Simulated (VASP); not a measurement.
# TiTc (P4mm) in VASP: single point with PBEsol

Aim: the single point of TiTc with PBEsol.

Program: VASP 6.6.1. These are calculated values, not measurements. Logs are shortened: lines on timing, memory, paths and dates and some standing lists are left out, and cuts for length are marked.

## 1. The cell of the first run

It takes space group P4mm (No. 99, tetragonal). The conventional cell has a = 3.110 Å, b = 3.110 Å, c = 3.110 Å, α = 90.00°, β = 90.00°, γ = 90.00°. Within 3.4 Å of Ti (site symmetry 4mm) lie 8 Tc at 2.61 to 2.79 Å and 6 Ti at 3.11 Å. Within 3.4 Å of Tc (site symmetry 4mm) lie 8 Ti at 2.61 to 2.79 Å and 6 Tc at 3.11 Å.

## 2. Single point, PBEsol

The input, INCAR:

```
SYSTEM = TiTc
PREC = Accurate ; ENCUT = 520
EDIFF = 1E-7 ; ISMEAR = -1
SIGMA = 0.05 ; LREAL = .FALSE.
LASPH = .TRUE. ; NELM = 80
ALGO = Normal ; ISIF = 2
LWAVE = .FALSE. ; LCHARG = .FALSE.
GGA = PS ; NBANDS = 20
```

The input, KPOINTS:

```
regular mesh
0
G
  5 5 5
  0 0 0
```

The input, POSCAR:

```
TiTc
1.0
    3.1100000000      0.0000000000      0.0000000000
    0.0000000000      3.1100000000      0.0000000000
    0.0000000000      0.0000000000      3.1100000000
Ti Tc
1 1
Direct
    0.5000000000      0.5000000000      0.5000000000
    0.0000000000      0.0000000000      0.0500000000
```

Potentials or basis: VASP PAW PBE potentials, release 64 (Ti_sv, Tc_pv).

Command:

```sh
> cat potpaw_PBE.64/Ti_sv/POTCAR potpaw_PBE.64/Tc_pv/POTCAR > POTCAR
> mpirun -np 1 vasp_std > vasp.out
```

OUTCAR:

```text
SYSTEM = TiTc
   PREC = Accurate
   ENCUT = 520
   EDIFF = 1E-7
   ISMEAR = -1
   LREAL = .FALSE.
   LASPH = .TRUE.
   NELM = 80
   ISIF = 2
   GGA = PS

 ion  position               nearest neighbor table
   1  0.500  0.500  0.500-   2 2.61   2 2.61   2 2.61   2 2.61   2 2.79   2 2.79   2 2.79   2 2.79

   2  0.000  0.000  0.050-   1 2.61   1 2.61   1 2.61   1 2.61   1 2.79   1 2.79   1 2.79   1 2.79

  LATTYP: Found a simple cubic cell.
 ALAT       =     3.1100000000

  Lattice vectors:

 A1 = (   3.1100000000,   0.0000000000,   0.0000000000)
 A2 = (   0.0000000000,   3.1100000000,   0.0000000000)
 A3 = (   0.0000000000,   0.0000000000,   3.1100000000)

Analysis of symmetry for initial positions (statically):
=====================================================================
 Subroutine PRICEL returns:
 Original cell was already a primitive cell.

 Routine SETGRP: Setting up the symmetry group for a
 simple cubic supercell.

 Subroutine GETGRP returns: Found  8 space group operations
 (whereof  8 operations were pure point group operations)
 out of a pool of 48 trial point group operations.

The static configuration has the point symmetry C_4v.

Analysis of symmetry for dynamics (positions and initial velocities):
=====================================================================
 Subroutine PRICEL returns:
 Original cell was already a primitive cell.

 Routine SETGRP: Setting up the symmetry group for a
 simple cubic supercell.

 Subroutine GETGRP returns: Found  8 space group operations
 (whereof  8 operations were pure point group operations)
 out of a pool of 48 trial point group operations.

The dynamic configuration has the point symmetry C_4v.

 Subroutine INISYM returns: Found  8 space group operations
 (whereof  8 operations are pure point group operations),
 and found     1 'primitive' translations

----------------------------------------------------------------------------------------

                                     Primitive cell

  volume of cell :      30.0802

  direct lattice vectors                    reciprocal lattice vectors
     3.110000000  0.000000000  0.000000000     0.321543408  0.000000000  0.000000000
     0.000000000  3.110000000  0.000000000     0.000000000  0.321543408  0.000000000
     0.000000000  0.000000000  3.110000000     0.000000000  0.000000000  0.321543408

  length of vectors
     3.110000000  3.110000000  3.110000000     0.321543408  0.321543408  0.321543408

  position of ions in fractional coordinates (direct lattice)
     0.500000000  0.500000000  0.500000000
     0.000000000  0.000000000  0.050000000

  ion indices of the primitive-cell ions
   primitive index   ion index
                 1           1
                 2           2

----------------------------------------------------------------------------------------

 KPOINTS: regular mesh

Automatic generation of k-mesh.
 Grid dimensions read from file:
 generate k-points for:    5    5    5

 Generating k-lattice:

  Cartesian coordinates                     Fractional coordinates (reciprocal lattice)
     0.064308682  0.000000000  0.000000000     0.200000000  0.000000000  0.000000000
     0.000000000  0.064308682  0.000000000     0.000000000  0.200000000  0.000000000
     0.000000000  0.000000000  0.064308682     0.000000000  0.000000000  0.200000000

  Length of vectors
     0.064308682  0.064308682  0.064308682

  Shift w.r.t. Gamma in fractional coordinates (k-lattice)
     0.000000000  0.000000000  0.000000000

 Subroutine IBZKPT returns following result:
 ===========================================

 Found     18 irreducible k-points:

 Following reciprocal coordinates:
            Coordinates               Weight
  0.000000  0.000000  0.000000      1.000000
  0.200000  0.000000  0.000000      4.000000
  0.000000  0.000000  0.200000      2.000000
  0.400000  0.000000  0.000000      4.000000
  0.000000  0.000000  0.400000      2.000000
  0.200000  0.200000  0.000000      4.000000
[... 10 lines left out ...]
  0.200000  0.400000  0.400000     16.000000
  0.400000  0.400000  0.400000      8.000000
   k-points           NKPTS =     18   k-points in BZ     NKDIM =     18   number of bands    NBANDS=     20
   number of dos      NEDOS =    301   number of ions     NIONS =      2
   total plane-waves  NPLWV =  13824
   dimension x,y,z NGX =    24 NGY =   24 NGZ =   24
   dimension x,y,z NGXF=    48 NGYF=   48 NGZF=   48
   ions per type =               1   1
   NGX,Y,Z   is equivalent  to a cutoff of  12.83, 12.83, 12.83 a.u.
   NGXF,Y,Z  is equivalent  to a cutoff of  25.66, 25.66, 25.66 a.u.
 SYSTEM =  TiTc
   PREC   = accura    normal or accurate (medium, high low for compatibility)
   ISTART =      0    job   : 0-new  1-cont  2-samecut
   ICHARG =      2    charge: 1-file 2-atom 10-const
   ISPIN  =      1    spin polarized calculation?
   LNONCOLLINEAR =      F non collinear calculations
   LSORBIT =      F    spin-orbit coupling
   LASPH  =      T    aspherical Exc in radial PAW
   ENCUT  =  520.0 eV  38.22 Ry    6.18 a.u.   5.78  5.78  5.78*2*pi/ulx,y,z
   NELM   =     80;   NELMIN=  2; NELMDL= -5     # of ELM steps
   EDIFF  = 0.1E-06   stopping-criterion for ELM
   LREAL  =      F    real-space projection
   EDIFFG = 0.1E-05   stopping-criterion for IOM
   NSW    =      0    number of steps for IOM
   IBRION =     -1    ionic relax: 0-MD 1-quasi-New 2-CG
   NFREE  =      0    steps in history (QN), initial steepest desc. (CG)
   ISIF   =      2    stress and relaxation
   ISYM   =      2    0-nonsym 1-usesym 2-fastsym
   POTIM  = 0.5000    time-step for ionic-motion
   TEBEG  =    0.0;   TEEND  =   0.0 temperature during run
   PSTRESS=    0.0 pullay stress
   NELECT =      25.0000    total number of electrons
   NUPDOWN=      -1.0000    fix difference up-down
   EMIN   =  10.00;   EMAX   =-10.00  energy-range for DOS
   EFERMI =   0.00;   METHOD = LEGACY
   ISMEAR =    -1;   SIGMA  =   0.05  broadening in eV -4-tet -1-fermi 0-gaus
   EFERMI_NEDOS =   21; number of points for ismear=-14 and -15
   IALGO  =     38    algorithm
   IMIX   =      4    mixing-type and parameters
     AMIX     =   0.40;   BMIX     =  1.00
     AMIX_MAG =   1.60;   BMIX_MAG =  1.00
  volume/ion in A,a.u.               =      15.04       101.50
  Fermi-wavevector in a.u.,A,eV,Ry     =   1.539198  2.908662 32.233970  2.369130
  Thomas-Fermi vector in A             =   2.645460
   LORBIT       =      0    0 simple, 1 ext, 2 COOP (PROOUT), +10 PAW based schemes
   GGA     = PS    functional components
   LHFCALC =     F    Hartree Fock is set to
   AEXX    =    0.0000 exact exchange contribution
   IVDW    =     0    specifies the selected vdW correction
   LEPSILON=     F    determine dielectric tensor
   LRPA    =     F    only Hartree local field effects (RPA)
 non-spin polarized calculation
  energy-cutoff  :      520.00
  volume of cell :       30.08
 maximum number of plane-waves:       816
 NGX is ok and might be reduce to    24
   NGX = 11   NGY = 11   NGZ = 11

 number of electron      24.9999998 magnetization

 Free energy of the ion-electron system (eV)
  ---------------------------------------------------
  ext. energy  EPLUGINS =         0.00000000
  ---------------------------------------------------
  free energy    TOTEN  =       -20.37491112 eV

  energy without entropy =      -20.35020274  energy(sigma->0) =      -20.36255693

 E-fermi :  10.2896     XC(G=0): -12.9911

 val. band max:       10.2581612476   @ k =   0.4000   0.4000   0.2000
 cond. band min:      10.3041301788   @ k =   0.2000   0.4000   0.4000
 fundamental gap:      0.0459689312
 Fermi energy:        10.2895742381

 k-point     1 :       0.0000    0.0000    0.0000
  band No.  band energies     occupation
      1     -45.6814      2.00000
      2     -27.6870      2.00000
      3     -27.6870      2.00000
      4     -27.6852      2.00000
      5     -21.9234      2.00000
      6     -21.9165      2.00000
[... 12 lines left out ...]
     19      20.1314      0.00000
     20      20.1314      0.00000

 k-point     2 :       0.2000    0.0000    0.0000
  band No.  band energies     occupation
      1     -45.6760      2.00000
      2     -27.7473      2.00000
      3     -27.6749      2.00000
      4     -27.6744      2.00000
      5     -22.0001      2.00000
      6     -21.9267      2.00000
[... 12 lines left out ...]
     19      17.9207      0.00000
     20      22.2777      0.00000

 k-point     3 :       0.0000    0.0000    0.2000
  band No.  band energies     occupation
      1     -45.6759      2.00000
      2     -27.7461      2.00000
      3     -27.6754      2.00000
      4     -27.6754      2.00000
      5     -22.0064      2.00000
      6     -21.9218      2.00000
[... 12 lines left out ...]
     19      18.1823      0.00000
     20      22.2457      0.00000

 k-point     4 :       0.4000    0.0000    0.0000
  band No.  band energies     occupation
      1     -45.6673      2.00000
      2     -27.8434      2.00000
      3     -27.6583      2.00000
      4     -27.6540      2.00000
      5     -22.1330      2.00000
      6     -21.9348      2.00000
[... 12 lines left out ...]
     19      15.0633      0.00000
     20      25.5065      0.00000

 k-point     5 :       0.0000    0.0000    0.4000
  band No.  band energies     occupation
      1     -45.6670      2.00000
      2     -27.8432      2.00000
      3     -27.6565      2.00000
      4     -27.6565      2.00000
      5     -22.1383      2.00000
      6     -21.9304      2.00000
[... 12 lines left out ...]
     19      15.3782      0.00000
     20      26.1459      0.00000
[... 215 lines left out ...]
      6     -21.9920      2.00000
[... 12 lines left out ...]
     19      16.9565      0.00000
     20      22.5322      0.00000

 k-point    16 :       0.4000    0.4000    0.2000
  band No.  band energies     occupation
      1     -45.6414      2.00000
      2     -27.8505      2.00000
      3     -27.8459      2.00000
      4     -27.7080      2.00000
      5     -22.0752      2.00000
      6     -22.0655      2.00000
[... 12 lines left out ...]
     19      17.3688      0.00000
     20      20.7680      0.00000

 k-point    17 :       0.2000    0.4000    0.4000
  band No.  band energies     occupation
      1     -45.6416      2.00000
      2     -27.8482      2.00000
      3     -27.8443      2.00000
      4     -27.7073      2.00000
      5     -22.0785      2.00000
      6     -22.0695      2.00000
[... 12 lines left out ...]
     19      17.4974      0.00000
     20      20.7301      0.00000

 k-point    18 :       0.4000    0.4000    0.4000
  band No.  band energies     occupation
      1     -45.6304      2.00000
      2     -27.8290      2.00000
      3     -27.8208      2.00000
      4     -27.8158      2.00000
      5     -22.1003      2.00000
      6     -22.0903      2.00000
[... 12 lines left out ...]
     19      20.1654      0.00000
     20      20.2191      0.00000

------------------------ aborting loop because EDIFF is reached ----------------------------------------

  FORCE on cell =-STRESS in cart. coord.  units (eV):
  Direction    XX          YY          ZZ          XY          YZ          ZX
  --------------------------------------------------------------------------------------
  -------------------------------------------------------------------------------------
  Total       -1.0453931     -1.0453931     -1.5717572      0.0000000      0.0000000      0.0000000
  in kB      -55.6812613    -55.6812613    -83.7172350      0.0000000      0.0000000      0.0000000
  external PRESSURE =     -65.0265859 kB  Pullay stress =       0.0000000 kB

 VOLUME and BASIS-vectors are now :
 -----------------------------------------------------------------------------
  energy-cutoff  :      520.00
  volume of cell :       30.08
      direct lattice vectors                 reciprocal lattice vectors
     3.110000000  0.000000000  0.000000000     0.321543408  0.000000000  0.000000000
     0.000000000  3.110000000  0.000000000     0.000000000  0.321543408  0.000000000
     0.000000000  0.000000000  3.110000000     0.000000000  0.000000000  0.321543408

 POSITION                                       TOTAL-FORCE (eV/Angst)
 -----------------------------------------------------------------------------------
      1.55500      1.55500      1.55500        -0.000000      0.000000      1.164766
      0.00000      0.00000      0.15550         0.000000     -0.000000     -1.164766
 -----------------------------------------------------------------------------------
    total drift:                                0.000000      0.000000      0.000058

  FREE ENERGIE OF THE ION-ELECTRON SYSTEM (eV)
  ---------------------------------------------------
  free  energy   TOTEN  =       -20.3749111190 eV

  energy  without entropy=      -20.3502027414  energy(sigma->0) =      -20.36255693
```

It took 16 s on 1 thread of Intel Xeon 8259CL, shared host; peak memory 0.14 GiB.

What came out:

```
Free energy            : -20.3749 eV
Pressure               : -6.5 GPa
Largest force          : 1.165 eV/Å
Band gap on the k mesh : zero (an odd number of electrons rules out a gap without spin polarisation)
```

Forces on the atoms (eV/Å):
```
Ti   0.000  0.000  1.165
Tc   0.000  0.000 -1.165
```

Caveat: the k points lie up to 0.40 Å⁻¹ apart, too coarse for converged energies and pressures of a metal; the PAW data sets were made with another functional, which shifts forces and pressure a little.
